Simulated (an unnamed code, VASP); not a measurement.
# NaH in two plane-wave programs, part 2 of 2

Wanted: the spread between two codes on one cell, functional and k mesh. The cell is taken from a series of VASP runs on this material, whose earlier steps may have relaxed, scaled or displaced it; both programs get it as it stands.

VASP 6.6.1 and the unnamed code.

So far. Step 3 (VASP: band structure, LDA): The run ends at a pressure of -3.16 GPa.

### Step 6. VASP: dielectric response, LDA

Level of this step: LDA; plane waves and PAW (Na_pv, H) (VASP).

The response to a field tests empty states and converges slowly with the mesh.

File INCAR:

```
SYSTEM = NaH
PREC = Accurate
ENCUT = 350
EDIFF = 1E-08
NELM = 100
ISMEAR = 0
SIGMA = 0.01
LREAL = .FALSE.
ALGO = Normal
GGA = CA
NBANDS = 10
LORBIT = 11
LWAVE = .FALSE.
LCHARG = .FALSE.
KPAR = 4
LEPSILON = .TRUE.
LPEAD = .TRUE.
```

File POSCAR:

```
NaH
1.0
    0.0000000000      2.4400000000      2.4400000000
    2.4400000000      0.0000000000      2.4400000000
    2.4400000000      2.4400000000      0.0000000000
Na H
1 1
Direct
    0.0000000000      0.0000000000      0.0000000000
    0.5000000000      0.5000000000      0.5000000000
```

File KPOINTS:

```
Automatic mesh
0
Gamma
10 10 10
0 0 0
```

The projector-augmented-wave data sets are Na_pv and H (LDA family, release 64).

On the command line:

```sh
mpirun -np 4 vasp_std
```

Numbers of over 12 decimals in the logs are rounded to 6 here.

Log:

```text
[... set-up lines as in an earlier step ...]
 entering main loop
       N       E                     dE             d eps       ncg     rms          rms(c)
DAV:   1     0.249487994009E+02    0.24949E+02   -0.39796E+03   946   0.607E+02
DAV:   2    -0.507443442095E+01   -0.30023E+02   -0.29770E+02   958   0.146E+02
DAV:   3    -0.577307316832E+01   -0.69864E+00   -0.69810E+00  1178   0.258E+01
DAV:   4    -0.577698742342E+01   -0.39143E-02   -0.39139E-02  1054   0.187E+00
[...]
DAV:  11    -0.537347854860E+01   -0.59149E-06   -0.18211E-06  1066   0.843E-03    0.224E-03
DAV:  12    -0.537347852860E+01    0.20004E-07   -0.12685E-07  1056   0.163E-03    0.159E-04
DAV:  13    -0.537347852857E+01    0.26716E-10   -0.48008E-09   734   0.508E-04
   1 F= -.53734785E+01 E0= -.53734785E+01  d E =-.965058E-32
 Linear response reoptimize wavefunctions to high precision
DAV:   1    -0.537347852844E+01    0.13370E-09   -0.11990E-10   640   0.875E-05
DAV:   2    -0.537347852848E+01   -0.38654E-10   -0.92204E-12   540   0.260E-05
 Linear response to external field (no local field effect), progress :
[...]
RMM:   9    -0.210368623182E+00    0.10410E-05   -0.38038E-11  3410   0.106E-04    0.174E-05
RMM:  10    -0.210368115778E+00    0.50740E-06   -0.81287E-11  1947   0.382E-05    0.237E-06
 change of polarisation eV/A/(eV/A) component  2 :    -0.081     0.375     0.010
 dielectric tensor                  component  2 :    -0.507     3.336     0.062
 Linear response to external field, progress :
  Direction:   3
       N       E                     dE             d eps       ncg     rms          rms(c)
RMM:   1    -0.192759947269E+00   -0.19276E+00   -0.35915E-01   944   0.309E+00
RMM:   2    -0.196565018629E+00   -0.38051E-02   -0.41996E-03  1317   0.423E-01    0.541E-01
RMM:   3    -0.193450980400E+00    0.31140E-02   -0.15627E-03  3306   0.175E-01    0.323E-01
RMM:   4    -0.208348980264E+00   -0.14898E-01   -0.33779E-03  4430   0.261E-01    0.298E-02
[...]
RMM:   8    -0.209675038808E+00   -0.85780E-05   -0.45344E-09  3934   0.570E-04    0.643E-05
RMM:   9    -0.209673995941E+00    0.10429E-05   -0.58153E-11  3416   0.106E-04    0.174E-05
RMM:  10    -0.209673490067E+00    0.50587E-06   -0.80113E-11  1950   0.381E-05    0.236E-06
 change of polarisation eV/A/(eV/A) component  3 :    -0.001    -0.036     0.374
 dielectric tensor                  component  3 :    -0.009    -0.223     3.328
 Born effective charges drift removed
```

Hardware: 4 MPI ranks of AMD EPYC 7R43 (Zen 3), shared host.

OUTCAR, selected parts (step 6):

```text
  Total       -0.5719206     -0.5719206     -0.5719206     -0.0000000     -0.0000000      0.0000000
  in kB      -31.5389236    -31.5389236    -31.5389236     -0.0000000     -0.0000000      0.0000000
  external PRESSURE =     -31.5389236 kB  Pullay stress =       0.0000000 kB

 MACROSCOPIC STATIC DIELECTRIC TENSOR (including local field effects in DFT)
 ------------------------------------------------------
           3.333254    -0.000000     0.000000
          -0.000000     3.333254     0.000000
          -0.000000    -0.000000     3.333254
 ------------------------------------------------------

[... 2 parts as in an earlier step ...]

[... 1 further part left out ...]
```

Energies printed during the response cycles are not total energies of the cell.

### Step 7. The unnamed code: dielectric response, LDA

The same cell, functional (in two slightly different forms) and mesh now go to the unnamed code, which takes its cutoff from its data sets.

The cell is taken from a series of VASP runs on this material, whose earlier steps may have relaxed, scaled or displaced it; both programs get it as it stands.

File input.yaml:

```yaml
crystal:
  lattice:
    - [0.0, 2.44, 2.44]
    - [2.44, 0.0, 2.44]
    - [2.44, 2.44, 0.0]
  atoms:
    - { symbol: Na, position: [0.0, 0.0, 0.0] }
    - { symbol: H, position: [0.5, 0.5, 0.5] }
hamiltonian:
  xc: lda
  pseudopotentials: { kind: paw }
kpoints:
  mp_grid: { grid: [10, 10, 10] }
scf:
  occupations: { method: fixed }
dielectric:
  method: response
```

On the command line:

```sh
dft run input.yaml --threads 2 --pin off --max-ram 4608MiB --backend cpu --events-out ev --progress --plain --runs-dir out
```

Log:

```text
[...]
Crystal: 2 atoms, lattice volume = 29.054 Å³
Basis set: ecut = 420 eV, 537 PW (Γ), exchange–correlation on 48×48×48 points (8 copies of the dense FFT grid, shifted against one another)
Bands: 9, of which v1, the nominal top of the filled ones, is band 5 counted from 1 (4 counted from 0)
Symmetry: 48 space group operations
k-points: 102 of 1000 (irreducible under 8 space group operations, time reversal used)
[...]
Born effective charges Z* (e; rows j = field, columns β = displacement):
    site 0:
         0.98218   -0.00000    0.00000
         0.00000    0.98218    0.00000
         0.00000    0.00000    0.98218
    site 1:
        -0.98218    0.00000    0.00000
        -0.00000   -0.98218   -0.00000
         0.00000   -0.00000   -0.98218
  Z* charge neutrality: 3.229e-6 e pre-enforcement
  k-mesh period / interband length: 34.5 Å / 1.47 Å = 23.40 at k = (0.0000, 0.0000, -0.5000), direct gap 4.266 eV — 14 or more, which is no proof of convergence
[key lines of the parts left out:]
SCF converged after 7 iterations
Free energy (F): -1482.657637 eV
Fermi energy:    0.550626 eV
```

The job ended after 5.8 s (2 threads of Arm Neoverse N1, shared host; peak memory 0.28 GiB).

### Step 8. Differences

Compared:

```
                                     quantity  unnamed  VASP  difference
                                        ε∞ xx    3.33   3.33     -0.09 %
                                        ε∞ yy    3.33   3.33     -0.09 %
                                        ε∞ zz    3.33   3.33     -0.09 %
Born charge of Na1 (mean of the diagonal) (e)    0.98   0.98        0.00
 Born charge of H2 (mean of the diagonal) (e)   -0.98  -0.98        0.00
```

### Step 9. VASP: single point, LDA

A single point gives forces, pressure and levels at one fixed geometry, so differences don't come from the geometry; what else differs is listed under the comparison.

File INCAR:

```
SYSTEM = NaH
PREC = Accurate
ENCUT = 400
EDIFF = 1E-08
NELM = 100
ISMEAR = 0
SIGMA = 0.01
LREAL = .FALSE.
ALGO = Normal
GGA = CA
NBANDS = 11
LORBIT = 11
LWAVE = .TRUE.
LCHARG = .FALSE.
KPAR = 4
```

POSCAR is that of step 6.

File KPOINTS:

```
Automatic mesh
0
Gamma
5 5 5
0 0 0
```

Potentials, in the order of the species: Na_sv_GW and H_GW (LDA family, release 64).

On the command line:

```sh
mpirun -np 4 vasp_std
```

Log:

```text
[... set-up lines as in an earlier step ...]
 entering main loop
       N       E                     dE             d eps       ncg     rms          rms(c)
DAV:   1     0.638226761779E+02    0.63823E+02   -0.44699E+03   220   0.727E+02
DAV:   2    -0.676148590965E+01   -0.70584E+02   -0.69579E+02   223   0.233E+02
DAV:   3    -0.787477515539E+01   -0.11133E+01   -0.11109E+01   290   0.343E+01
DAV:   4    -0.788426003553E+01   -0.94849E-02   -0.94842E-02   270   0.353E+00
[...]
DAV:  11    -0.747733999213E+01   -0.22235E-06   -0.12621E-06   244   0.825E-03    0.269E-03
DAV:  12    -0.747733992741E+01    0.64722E-07   -0.14200E-07   268   0.209E-03    0.116E-04
DAV:  13    -0.747733992789E+01   -0.47589E-09   -0.40518E-09   180   0.396E-04
   1 F= -.74773399E+01 E0= -.74773399E+01  d E =-.207027-122
 writing wavefunctions
```

From OUTCAR (step 9):

```text
  Total       -0.8403984     -0.8403984     -0.8403984     -0.0000000      0.0000000      0.0000000
  in kB      -46.3443024    -46.3443024    -46.3443024     -0.0000000      0.0000000      0.0000000
  external PRESSURE =     -46.3443024 kB  Pullay stress =       0.0000000 kB

 POSITION                                       TOTAL-FORCE (eV/Angst)
 -----------------------------------------------------------------------------------
      0.00000      0.00000      0.00000        -0.000000      0.000000      0.000000
      2.44000      2.44000      2.44000         0.000000     -0.000000     -0.000000
 -----------------------------------------------------------------------------------
    total drift:                                0.000000     -0.000000     -0.000000

  FREE ENERGIE OF THE ION-ELECTRON SYSTEM (eV)
  ---------------------------------------------------
  free  energy   TOTEN  =        -7.4773399279 eV

  energy  without entropy=       -7.4773399279  energy(sigma->0) =       -7.47733993

[... 3 further parts left out ...]
[key lines of the parts left out:]
E-fermi :  -1.2434
```

The run ends at a pressure of -4.63 GPa.

### Step 10. The unnamed code: single point, LDA

The same cell, functional (in two slightly different forms), mesh and smearing now go to the unnamed code, which takes its cutoff from its data sets.

The cell is taken from a series of VASP runs on this material, whose earlier steps may have relaxed, scaled or displaced it; both programs get it as it stands.

input.yaml, the sections that differ from step 7:

```yaml
kpoints:
  mp_grid: { grid: [5, 5, 5] }
scf:
  occupations: { method: gaussian, width: 0.01 }
  n_extra_bands: 4
output:
  forces: true
  stress: true
  eigenvalues: true
  write_density: true
  write_potential: true
  elf: true
  volumetric_format: npy
# crystal, hamiltonian: as in step 7
# dielectric: removed
```

On the command line:

```sh
dft run input.yaml --threads 2 --pin off --max-ram 4608MiB --backend cpu --events-out ev --progress --plain --runs-dir out
```

Log:

```text
[...]
Crystal: 2 atoms, lattice volume = 29.054 Å³
Basis set: ecut = 420 eV, 537 PW (Γ)
Bands: 9, of which v1, the nominal top of the filled ones, is band 5 counted from 1 (4 counted from 0)
Symmetry: 48 space group operations
[...]
k-points: 10 of 125
[...]
SCF iter   1: F=—  HF=-1482.671880 eV  |F-HF|=—  |Δ(HF+E_count)|=         —  Δρ=1.17e-2  dr2=3.16e-2  ethr=1.77e-3  ⟨swp⟩=6.0  Hψ=600  notcnv=0
[...]
SCF iter   6: F=-1482.657394 eV  HF=-1482.657394 eV  |F-HF|=4.48e-11  |Δ(HF+E_count)|=   2.03e-9  Δρ=1.22e-6  dr2=1.02e-10  ethr=7.47e-11  ⟨swp⟩=4.2  Hψ=409  notcnv=0
SCF 1 converged in 6 iterations: F = -1482.657394 eV  dr2 = 1.02e-10
[...]
SCF converged after 6 iterations
Free energy (F): -1482.657394 eV
[...]
Internal energy: -1482.657394 eV  (E = F + TS)
E sigma→0 (E₀):  -1482.657394 eV
Fermi energy:    2.573339 eV
[...]
--- Stress (GPa, compression-positive) ---
       -2.610313      -0.000000      -0.000000
        0.000000      -2.610313       0.000000
       -0.000000       0.000000      -2.610313
  P = ⅓ Tr σ = -2.6103 GPa (-26.103 kbar)
--- Band table (eV; the first three rows and the last of 10) ---
[...]
```

The job ended after 0.72 s (2 threads; peak memory 0.22 GiB; 0.8 s of CPU time).

The run ends at a pressure of -2.61 GPa.

### Step 11. Differences

What differs besides the data sets and the points named for the pairs above, as far as they apply: the cutoff is 420 eV in the unnamed code and 400 eV in VASP. Total energies have different zeros and are not compared.

Both answers:

| quantity | unnamed code | VASP | difference |
| --- | --- | --- | --- |
| gap on the k mesh (eV) | 4.222 | 4.212 | +0.010 |

Not compared: the pressure (VASP's GW data sets at this cutoff don't carry it). A gap on the mesh is an upper bound, since the band edges may lie between its points.

### Step 12. What the set-up changes

Further runs change the set-up of one program: the unnamed code's method, potentials or start, or VASP's data sets, cutoff or form of LDA. The table gives the unnamed code less VASP for each quantity, since a change that brings one quantity closer may part another.

```
                                        run  gap on the k mesh (eV)
                                   as above                  0.0096
                       cores kept as stored                  0.0100
         unnamed's all-electron LAPW method                   0.010
  unnamed's larger PAW set (cutoff 1000 eV)                   0.010
norm-conserving potentials (cutoff 1197 eV)                   0.012
```

Wall times of the further runs, in the table's order: the unnamed code 0.5 s, the unnamed code 3 s, the unnamed code 2.9 s and the unnamed code 1.5 s, on 2 threads of Arm Neoverse N1, shared host.

### Step 13. Results

- difference in gap over the path points (band structure, LDA): 0.0065 eV
- difference in pressure (band structure, LDA): 0.55 GPa
- difference in ε∞ xx (dielectric response, LDA): -0.089 %
- difference in gap on the k mesh (single point, LDA): 0.0096 eV

**Reading.** The difference in pressure is 0.55 GPa (band structure, LDA), within the 1 GPa picked in this series as the mark of a large difference. VASP's data sets differ among the pairs, so a change from pair to pair isn't the functional's or the coupling's alone. For band structure, LDA, no further run moves any of the tabulated differences by more than a quarter of its size. Single point, LDA, norm-conserving potentials (cutoff 1197 eV): the difference in gap on the k mesh goes from 0.0096 to 0.012 eV. 3 further runs of this series are not shown here. Such differences can come from data sets, numerical settings and the points named under the comparisons, not from the functional's error against experiment.

[Lines on the potential files, build, host, timing and source positions are cut from VASP's logs without a mark.]

[Logs are printed without paths, hosts, clocks, repeated set-up lines and the standing remarks that a program may print on its own settings, such as how far it seeks lower states.]

[Hosts, paths, dates, database ids (printed as entryN), source tags and the programs' standing remarks are cut or masked in the printed files.]
